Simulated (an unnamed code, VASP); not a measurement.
# ZrO2 (Cubic zirconia) in two plane-wave programs, part 2 of 2

Wanted: the spread between two codes on one cell, functional and k mesh. The cell is taken from a series of runs on this material, whose earlier steps may have relaxed, scaled, displaced or heated it; both programs get it as it stands.

VASP 6.6.1 and the unnamed code.

So far: The structure; VASP: zone-centre phonons, LDA, pair 1.

### 3. The unnamed code: zone-centre phonons, LDA, pair 1

Level of this step: the unnamed code beside VASP: Kohn-Sham DFT, plane waves, LDA (unnamed code).

The unnamed code runs on its PAW soft_1 files.

The same cell, functional (in two slightly different forms) and mesh now go to the unnamed code, which takes its cutoff from its data sets.

File input.yaml:

```yaml
crystal:
  lattice:
    - [-0.0621318432, 2.4999716084, 2.5198211604]
    - [2.4999716084, -0.0621318432, 2.5198211604]
    - [2.4378397652, 2.4378397652, 0.0]
  atoms:
    - { symbol: O, position: [0.2540968854, 0.2540968854, 0.2459031146] }
    - { symbol: O, position: [0.7459031146, 0.7459031146, 0.7540968854] }
    - { symbol: Zr, position: [0.0, 0.0, 0.0] }
kpoints:
  mp_grid: { grid: [8, 8, 8] }
hamiltonian:
  xc: lda
  pseudopotentials: { kind: paw, paw: { folder: soft_1 }, xc_functional: pbe }
scf:
  occupations: { method: fixed }
output:
  eigenvalues: true
phonons:
  method: dfpt
```

Launch:

```sh
dft run input.yaml --threads 4 --pin off --max-ram 10240MiB --backend cpu --events-out ev --progress --plain --runs-dir out
```

Numbers of over 12 decimals in the logs are rounded to 6 here.

The program printed:

```text
zone centre: on kpoints.mp_grid the ground state, and the responses unless they are solved on pairs of k-points, stand on 150 of the mesh's 512 k-points, reduced under 2 symmetry operations, with k and −k counted as one. Each operation leaves every solved displacement unchanged or reverses it
Engine: dft, x86_64-unknown-linux-gnu
Pseudopotentials: kind: paw
Pseudopotential: O, paw, valence charge 6, recommended cutoff 420 eV (normal), soft_1/O.paw
Pseudopotential: Zr, paw, valence charge 12, recommended cutoff 420 eV (normal), soft_1/Zr.paw
Functional definition: SPW92
  exchange = slater_x
  correlation = pw_c
Crystal: 3 atoms, lattice volume = 31.478 Å³
Basis set: ecut = 420 eV, 603 PW (Γ), exchange–correlation on 48×48×48 points (8 copies of the dense FFT grid, shifted against one another)
Bands: 16, of which v1, the nominal top of the filled ones, is band 12 counted from 1 (11 counted from 0)
Symmetry: 8 space group operations
k-points: 150 of 512 (irreducible under 2 space group operations, time reversal used)
Non-local potential: O, projectors of the file, l = 0: 2, l = 1: 2, l = 2: 1
Non-local potential: Zr, projectors of the file, l = 0: 3, l = 1: 2, l = 2: 2, l = 3: 1
PAW form: soft (Blöchl's): semilocal exchange-correlation on the pseudo side does not see the compensation charge
PAW frozen core: O, regenerated for the run's functional, and the local potential with it (the file was generated under x = pbe(κ = 0.804, μ = 0.219515), c = pbe(β = 0.066725))
PAW frozen core: Zr, regenerated for the run's functional, and the local potential with it (the file was generated under x = pbe(κ = 0.804, μ = 0.219515), c = pbe(β = 0.066725))
PAW one-centre angular grid: O, 110 points (default); XC on 64 Gauss nodes
PAW one-centre angular grid: Zr, 590 points (default); XC on 64 Gauss nodes
Initial density: superposition of atomic densities (chi_scale 0.1, normalization cell, long waves kept (reshape's long-wave potential 0.00 eV rms))
Initial wavefunctions: pseudopotential atomic-orbital guess
Functional: x = slater, c = lda
SCF iter   1: F=—  HF=-5193.738543 eV  |F-HF|=—  |Δ(HF+E_count)|=         —  Δρ=5.70e-2  dr2=9.52e-1  ethr=3.10e-3  ⟨swp⟩=4.0  Hψ=10640  notcnv=0  defer=300
preconditioner: auto → none  [insulator: Δε(μ)=3.691 eV  Ē_g=17.661 eV  n_scr=14 (ndim 8)  ℏωp=31.0 eV  f_vac=0.000  ε∞_Penn≈4.1]
SCF iter   2: F=—  HF=-5193.584054 eV  |F-HF|=—  |Δ(HF+E_count)|=   1.54e-1  Δρ=3.63e-2  dr2=2.21e-1  ethr=3.10e-3  ⟨swp⟩=2.6  Hψ=4891  notcnv=0  defer=300
SCF iter   3: F=—  HF=-5193.576133 eV  |F-HF|=—  |Δ(HF+E_count)|=   7.92e-3  Δρ=1.78e-2  dr2=1.10e-1  ethr=9.21e-4  ⟨swp⟩=2.0  Hψ=3876  notcnv=0  defer=300
SCF iter   4: F=—  HF=-5193.556600 eV  |F-HF|=—  |Δ(HF+E_count)|=   1.95e-2  Δρ=2.75e-3  dr2=1.12e-3  ethr=4.60e-4  ⟨swp⟩=2.0  Hψ=3653  notcnv=0  defer=300
SCF iter   5: F=—  HF=-5193.557044 eV  |F-HF|=—  |Δ(HF+E_count)|=   4.44e-4  Δρ=3.33e-4  dr2=1.92e-5  ethr=4.68e-6  ⟨swp⟩=2.0  Hψ=4687  notcnv=0  defer=300
SCF iter   6: F=—  HF=-5193.557047 eV  |F-HF|=—  |Δ(HF+E_count)|=   3.52e-6  Δρ=8.94e-5  dr2=2.96e-6  ethr=8.01e-8  ⟨swp⟩=2.0  Hψ=4076  notcnv=0  defer=28
SCF iter   7: F=—  HF=-5193.557047 eV  |F-HF|=—  |Δ(HF+E_count)|=   8.70e-7  Δρ=2.04e-5  dr2=1.61e-7  ethr=1.23e-8  ⟨swp⟩=3.0  Hψ=4415  notcnv=0
SCF iter   8: F=—  HF=-5193.557047 eV  |F-HF|=—  |Δ(HF+E_count)|=   3.16e-9  Δρ=2.19e-6  dr2=1.66e-9  ethr=6.70e-10  ⟨swp⟩=2.9  Hψ=4553  notcnv=0
SCF iter   9: F=-5193.557047 eV  HF=-5193.557047 eV  |F-HF|=1.18e-11  |Δ(HF+E_count)|=  3.35e-10  Δρ=2.46e-7  dr2=1.54e-11  ethr=1.00e-12  ⟨swp⟩=7.8  Hψ=13932  notcnv=0
SCF 1 converged in 9 iterations: F = -5193.557047 eV  dr2 = 1.54e-11
  greatest PAW one-centre occupation: 0.994 electrons in one spin orbital (limit 2), on the Zr atom at site 2 (counted from 0), in its partial waves of l = 0
DFPT response loops at Γ: preconditioner auto → none (the input reference at scf.mixing.eps_inf says where Resta's filter doesn't serve); β = 0.50; Broyden in place of MSR1
SCF converged after 9 iterations
Free energy (F): -5193.557047 eV
Harris-Foulkes:  -5193.557047 eV  (|F-HF|=1.18e-11)
Internal energy: -5193.557047 eV  (E = F + TS)
E sigma→0 (E₀):  -5193.557047 eV
Fermi energy:    12.525315 eV
--- Per-component energies (eV) ---
  E_band       = -50.658483
  E_kinetic    = 657.210662
  E_local      = -1079.550522  (includes V_loc(G=0)·N_el)
  E_nonlocal   = 184.627698
  E_hartree    = 370.154662
  E_xc         = -297.416208
  E_vxc        = -367.482207  (∫ρ·V_xc dr)
  E_paw        = -3162.035851  (= ΣΔE_a)
  E_vpaw       = -185.775031  (= ΣTr[D̂ρ^β])
  E_aug_tail   = 0.001586  (compensation charges beyond the density's cutoff)
  E_ewald      = -1867.113317
  E_core_change = 0.564243  (= ΣΔE_core)
  E_smearing   = -0.000000  (= −TS)
  E_closure    = 0.000000  (closes the sum)
  Σ components = -5193.557047   (vs F -5193.557047, Δ=0.00e0)
--- Band table (eV; the first three rows and the last of 150) ---
  k-point 0: bands = [... 8 lower, 7.0591, 11.8764, 11.9161, 12.0348, 15.8196, 15.9345, 19.2265, 22.3244]
  k-point 1: bands = [... 8 lower, 7.5056, 11.5159, 11.5843, 11.6900, 16.1917, 16.2480, 19.6971, 21.9957]
  k-point 2: bands = [... 8 lower, 8.5827, 10.7608, 11.0995, 11.1119, 16.6513, 16.7614, 19.5811, 21.5697]
  k-point 149: bands = [... 8 lower, 9.4152, 10.7080, 11.1828, 12.4437, 16.3059, 17.4191, 18.7025, 19.8366]
--- Phonons (Γ-DFPT): 4 representative perturbations + reference, on 150 of 512 k-points (Σ response iterations 12) ---
  k mesh reduced under 2 symmetry operations, with k and −k counted as one. Each operation leaves every solved displacement unchanged or reverses it
  ASR residual: 1.385e-4 → 0.000e0 eV/Å²; symmetrization residual: 1.809e-6 eV/Å²
  ASR residual per site (eV/Å²): 4.58e-5 4.58e-5 1.38e-4
  Γ frequencies (cm⁻¹): 0.00 0.00 0.00 246.69 275.29 293.08 581.55 586.84 595.06
  non-analytic LO–TO correction: not included (Born effective charges unavailable; polar crystals: no LO–TO splitting at Γ)
```

It took 30 s on 4 threads of Intel Xeon at 2.50GHz (Skylake/Cascade Lake), shared host; peak memory 0.54 GiB.

The column dr2 measures how far the density is from self-consistency, as an energy; F and HF (Harris–Foulkes) agree once it is small.

### 4. Comparison

Known differences besides the potentials themselves: the two LDA forms differ slightly; fixed occupations in the unnamed code, narrow Gaussian smearing in VASP; the cutoff is 420 eV in the unnamed code and 600 eV in VASP; VASP's log shows a relativistic correction to its local exchange, the unnamed code's none. Total energies have different zeros and are not compared.

Both answers:

| quantity | unnamed code | VASP | difference |
| --- | --- | --- | --- |
| optical mode 1 (cm⁻¹) | 246.7 | 252.8 | -2.43 % |
| optical mode 2 (cm⁻¹) | 275.3 | 282.3 | -2.47 % |
| optical mode 3 (cm⁻¹) | 293.1 | 300.6 | -2.50 % |
| optical mode 4 (cm⁻¹) | 581.5 | 584.8 | -0.56 % |
| optical mode 5 (cm⁻¹) | 586.8 | 589.6 | -0.47 % |
| optical mode 6 (cm⁻¹) | 595.1 | 598.9 | -0.64 % |

Modes are paired by rising frequency, not by their patterns, so a pair may set unlike modes beside each other; they are those without the splitting of longitudinal modes.

### 5. The unnamed code: zone-centre phonons, LDA, pair 2

Second derivatives magnify differences that forces hide, and they need a tight electronic threshold. The cell compared in this pair holds 31.66 Å³, against 31.48 Å³ for the pair before.

The cell is taken from a series of runs on this material, whose earlier steps may have relaxed, scaled, displaced or heated it; both programs get it as it stands.

input.yaml, the sections that differ from step 3:

```yaml
crystal:
  lattice:
    - [-0.0205748303, 2.5086793328, 2.5152028716]
    - [2.5086793328, -0.0205748303, 2.5152028716]
    - [2.4881045026, 2.4881045026, 0.0]
  atoms:
    - { symbol: O, position: [0.2513233229, 0.2513233229, 0.2486766771] }
    - { symbol: O, position: [0.7486766771, 0.7486766771, 0.7513233229] }
    - { symbol: Zr, position: [0.0, 0.0, 0.0] }
# kpoints, hamiltonian, scf, output, phonons: as in step 3
```

The program printed:

```text
[...]
Crystal: 3 atoms, lattice volume = 31.657 Å³
Basis set: ecut = 420 eV, 609 PW (Γ), exchange–correlation on 48×48×48 points (8 copies of the dense FFT grid, shifted against one another)
Bands: 16, of which v1, the nominal top of the filled ones, is band 12 counted from 1 (11 counted from 0)
Symmetry: 8 space group operations
k-points: 150 of 512 (irreducible under 2 space group operations, time reversal used)
[...]
k-point 2: bands = [... 8 lower, 8.4456, 10.7101, 11.0251, 11.0284, 16.5408, 16.5768, 19.4249, 21.5249]
  k-point 149: bands = [... 8 lower, 9.2210, 10.7540, 10.9139, 12.3889, 16.2072, 17.2841, 18.6223, 19.9321]
[...]
ASR residual: 1.381e-4 → 0.000e0 eV/Å²; symmetrization residual: 1.325e-6 eV/Å²
  ASR residual per site (eV/Å²): 2.16e-5 2.16e-5 1.38e-4
  Γ frequencies (cm⁻¹): 0.00 0.00 0.00 257.63 266.00 273.30 580.27 582.67 585.69
[...]
[key lines of the parts left out:]
SCF converged after 9 iterations
Free energy (F): -5193.576839 eV
Fermi energy:    12.417298 eV
```

Run time: 38 s. Hardware: 4 threads of Intel Xeon at 2.50GHz (Skylake/Cascade Lake), shared host; peak memory 0.53 GiB.

### 6. VASP: zone-centre phonons, LDA, pair 2

The same cell, functional (in two slightly different forms) and mesh now go to VASP, with its own data sets.

File INCAR:

```
SYSTEM = ZrO2
PREC = Accurate
ENCUT = 600
EDIFF = 1E-08
NELM = 120
ISMEAR = 0
SIGMA = 0.01
LREAL = .FALSE.
ALGO = Normal
GGA = CA
NBANDS = 18
LASPH = .TRUE.
LORBIT = 11
LWAVE = .FALSE.
LCHARG = .FALSE.
ISIF = 2
IBRION = 8
GGA_COMPAT = .FALSE.
EFERMI = MIDGAP
KPAR = 2
```

File POSCAR:

```
ZrO2
1.0
   -0.0205748303      2.5086793328      2.5152028716
    2.5086793328     -0.0205748303      2.5152028716
    2.4881045026      2.4881045026      0.0000000000
O Zr
2 1
Direct
    0.2513233229      0.2513233229      0.2486766771
    0.7486766771      0.7486766771      0.7513233229
    0.0000000000      0.0000000000      0.0000000000
```

File KPOINTS:

```
Automatic mesh
0
Gamma
8 8 8
0 0 0
```

Potentials, in the order of the species: O and Zr_sv (LDA family, release 64).

Launch:

```sh
mpirun -np 2 vasp_std
```

The program printed:

```text
[... set-up lines as in an earlier step ...]
 entering main loop
       N       E                     dE             d eps       ncg     rms          rms(c)
DAV:   1     0.203380282569E+03    0.20338E+03   -0.15737E+04  3420   0.154E+03
DAV:   2    -0.271863687947E+02   -0.23057E+03   -0.22434E+03  4216   0.384E+02
DAV:   3    -0.371675124952E+02   -0.99811E+01   -0.99381E+01  4598   0.772E+01
DAV:   4    -0.374808561181E+02   -0.31334E+00   -0.31312E+00  4752   0.105E+01
[...]
DAV:  14    -0.313692677285E+02    0.78143E-07   -0.31372E-07  4304   0.425E-03    0.429E-03
DAV:  15    -0.313692677089E+02    0.19627E-07   -0.54798E-08  3696   0.236E-03    0.462E-04
DAV:  16    -0.313692677083E+02    0.53569E-09   -0.41018E-09  1732   0.533E-04
   1 F= -.31369268E+02 E0= -.31369268E+02  d E =0.000000E+00
 Linear response reoptimize wavefunctions to high precision
DAV:   1    -0.313692677083E+02    0.46384E-10   -0.29691E-09  3438   0.355E-04
DAV:   2    -0.313692677083E+02    0.17735E-10   -0.89854E-11  1722   0.574E-05
 Linear response DOF=           4
 Linear response progress:
[...]
RMM:  30    -0.669065642750E+00   -0.40664E-07   -0.90115E-08 10369   0.122E-05    0.603E-07
RMM:  31    -0.669065687594E+00   -0.44844E-07   -0.74650E-08 10364   0.104E-05    0.127E-06
RMM:  32    -0.669065692955E+00   -0.53616E-08   -0.60314E-08  7144   0.776E-06    0.121E-06
 first order change of Fermi-energy  -0.14673E-03
 force on displaced ion       3 direction 1 :  -6.460  -0.377   0.000
 Linear response progress:
  Degree of freedom:   4/  4
       N       E                     dE             d eps       ncg     rms          rms(c)
RMM:   1    -0.709444007535E+00   -0.70944E+00    0.18513E+00  4300   0.121E+01
RMM:   2    -0.665024949784E+00    0.44419E-01   -0.97141E-02  5282   0.219E+00    0.207E-01
RMM:   3    -0.666958951465E+00   -0.19340E-02   -0.30851E-02  6144   0.642E-01    0.775E-02
RMM:   4    -0.668649875929E+00   -0.16909E-02   -0.91391E-03  7797   0.274E-01    0.444E-02
[...]
RMM:  27    -0.668938402782E+00   -0.26972E-07   -0.14307E-07  7121   0.239E-05    0.179E-06
RMM:  28    -0.668938465994E+00   -0.63212E-07   -0.12130E-07  7021   0.203E-05    0.113E-06
RMM:  29    -0.668938472060E+00   -0.60660E-08   -0.89910E-08  6222   0.158E-05    0.392E-07
 first order change of Fermi-energy  -0.45629E-05
 force on displaced ion       3 direction 3 :   0.000   0.000  -6.484
 Linear response finished
```

From OUTCAR (step 6):

```text
  Total        0.3515186      0.3515186      0.1132114      0.2440965     -0.0000000     -0.0000000
  in kB       17.7907741     17.7907741      5.7297611     12.3540099     -0.0000000     -0.0000000
  external PRESSURE =      13.7704365 kB  Pullay stress =       0.0000000 kB

 POSITION                                       TOTAL-FORCE (eV/Angst)
 -----------------------------------------------------------------------------------
      1.24405      1.24405      1.26426        -0.000000     -0.000000      0.003127
      3.73216      3.73216      3.76615         0.000000      0.000000     -0.003127
      0.00000      0.00000      0.00000        -0.000000      0.000000     -0.000000
 -----------------------------------------------------------------------------------
    total drift:                               -0.000000     -0.000000      0.000000

[... 1 part as in an earlier step ...]

[... 1 further part left out ...]
```

### 7. Comparison

Both answers:

| quantity | unnamed code | VASP | difference |
| --- | --- | --- | --- |
| optical mode 1 (cm⁻¹) | 257.6 | 263.7 | -2.32 % |
| optical mode 2 (cm⁻¹) | 266.0 | 272.6 | -2.42 % |
| optical mode 3 (cm⁻¹) | 273.3 | 280.3 | -2.50 % |
| optical mode 4 (cm⁻¹) | 580.3 | 583.2 | -0.50 % |
| optical mode 5 (cm⁻¹) | 582.7 | 585.2 | -0.44 % |
| optical mode 6 (cm⁻¹) | 585.7 | 589.0 | -0.56 % |

Modes are paired by rising frequency, not by their patterns, so a pair may set unlike modes beside each other; they are those without the splitting of longitudinal modes.

### 8. Results

```yaml
r_m_s_difference_of_the_optical_zone_centre_modes_each_program_s_sorted_by_frequency_zone_centre_phonons_lda_pair_1: 5.4 cm⁻¹
difference_in_optical_mode_3_zone_centre_phonons_lda_pair_1: -2.5 %
r_m_s_difference_of_the_optical_zone_centre_modes_each_program_s_sorted_by_frequency_zone_centre_phonons_lda_pair_2: 5.1 cm⁻¹
difference_in_optical_mode_3_zone_centre_phonons_lda_pair_2: -2.5 %
```

What this shows: The r.m.s. difference of the optical zone-centre modes, each program's sorted by frequency is 5.4 cm⁻¹ (zone-centre phonons, LDA, pair 1). Among the rows given in per cent, the largest difference of the zone-centre phonons, LDA, pair 1 pair is in optical mode 3, -2.5 %. Among the rows given in per cent, the largest difference of the zone-centre phonons, LDA, pair 2 pair is in optical mode 3, -2.5 %. Such differences can come from data sets, numerical settings and the points named under the comparisons, not from the functional's error against experiment.

[Lines on the potential files, build, host, timing and source positions are cut from VASP's logs without a mark.]

[Logs are printed without paths, hosts, clocks, repeated set-up lines and the standing remarks that a program may print on its own settings, such as how far it seeks lower states.]

[Hosts, paths, dates, database ids (printed as entryN), source tags and the programs' standing remarks are cut or masked in the printed files.]

[VASP runs that did not converge can be left out without a line of their own.]
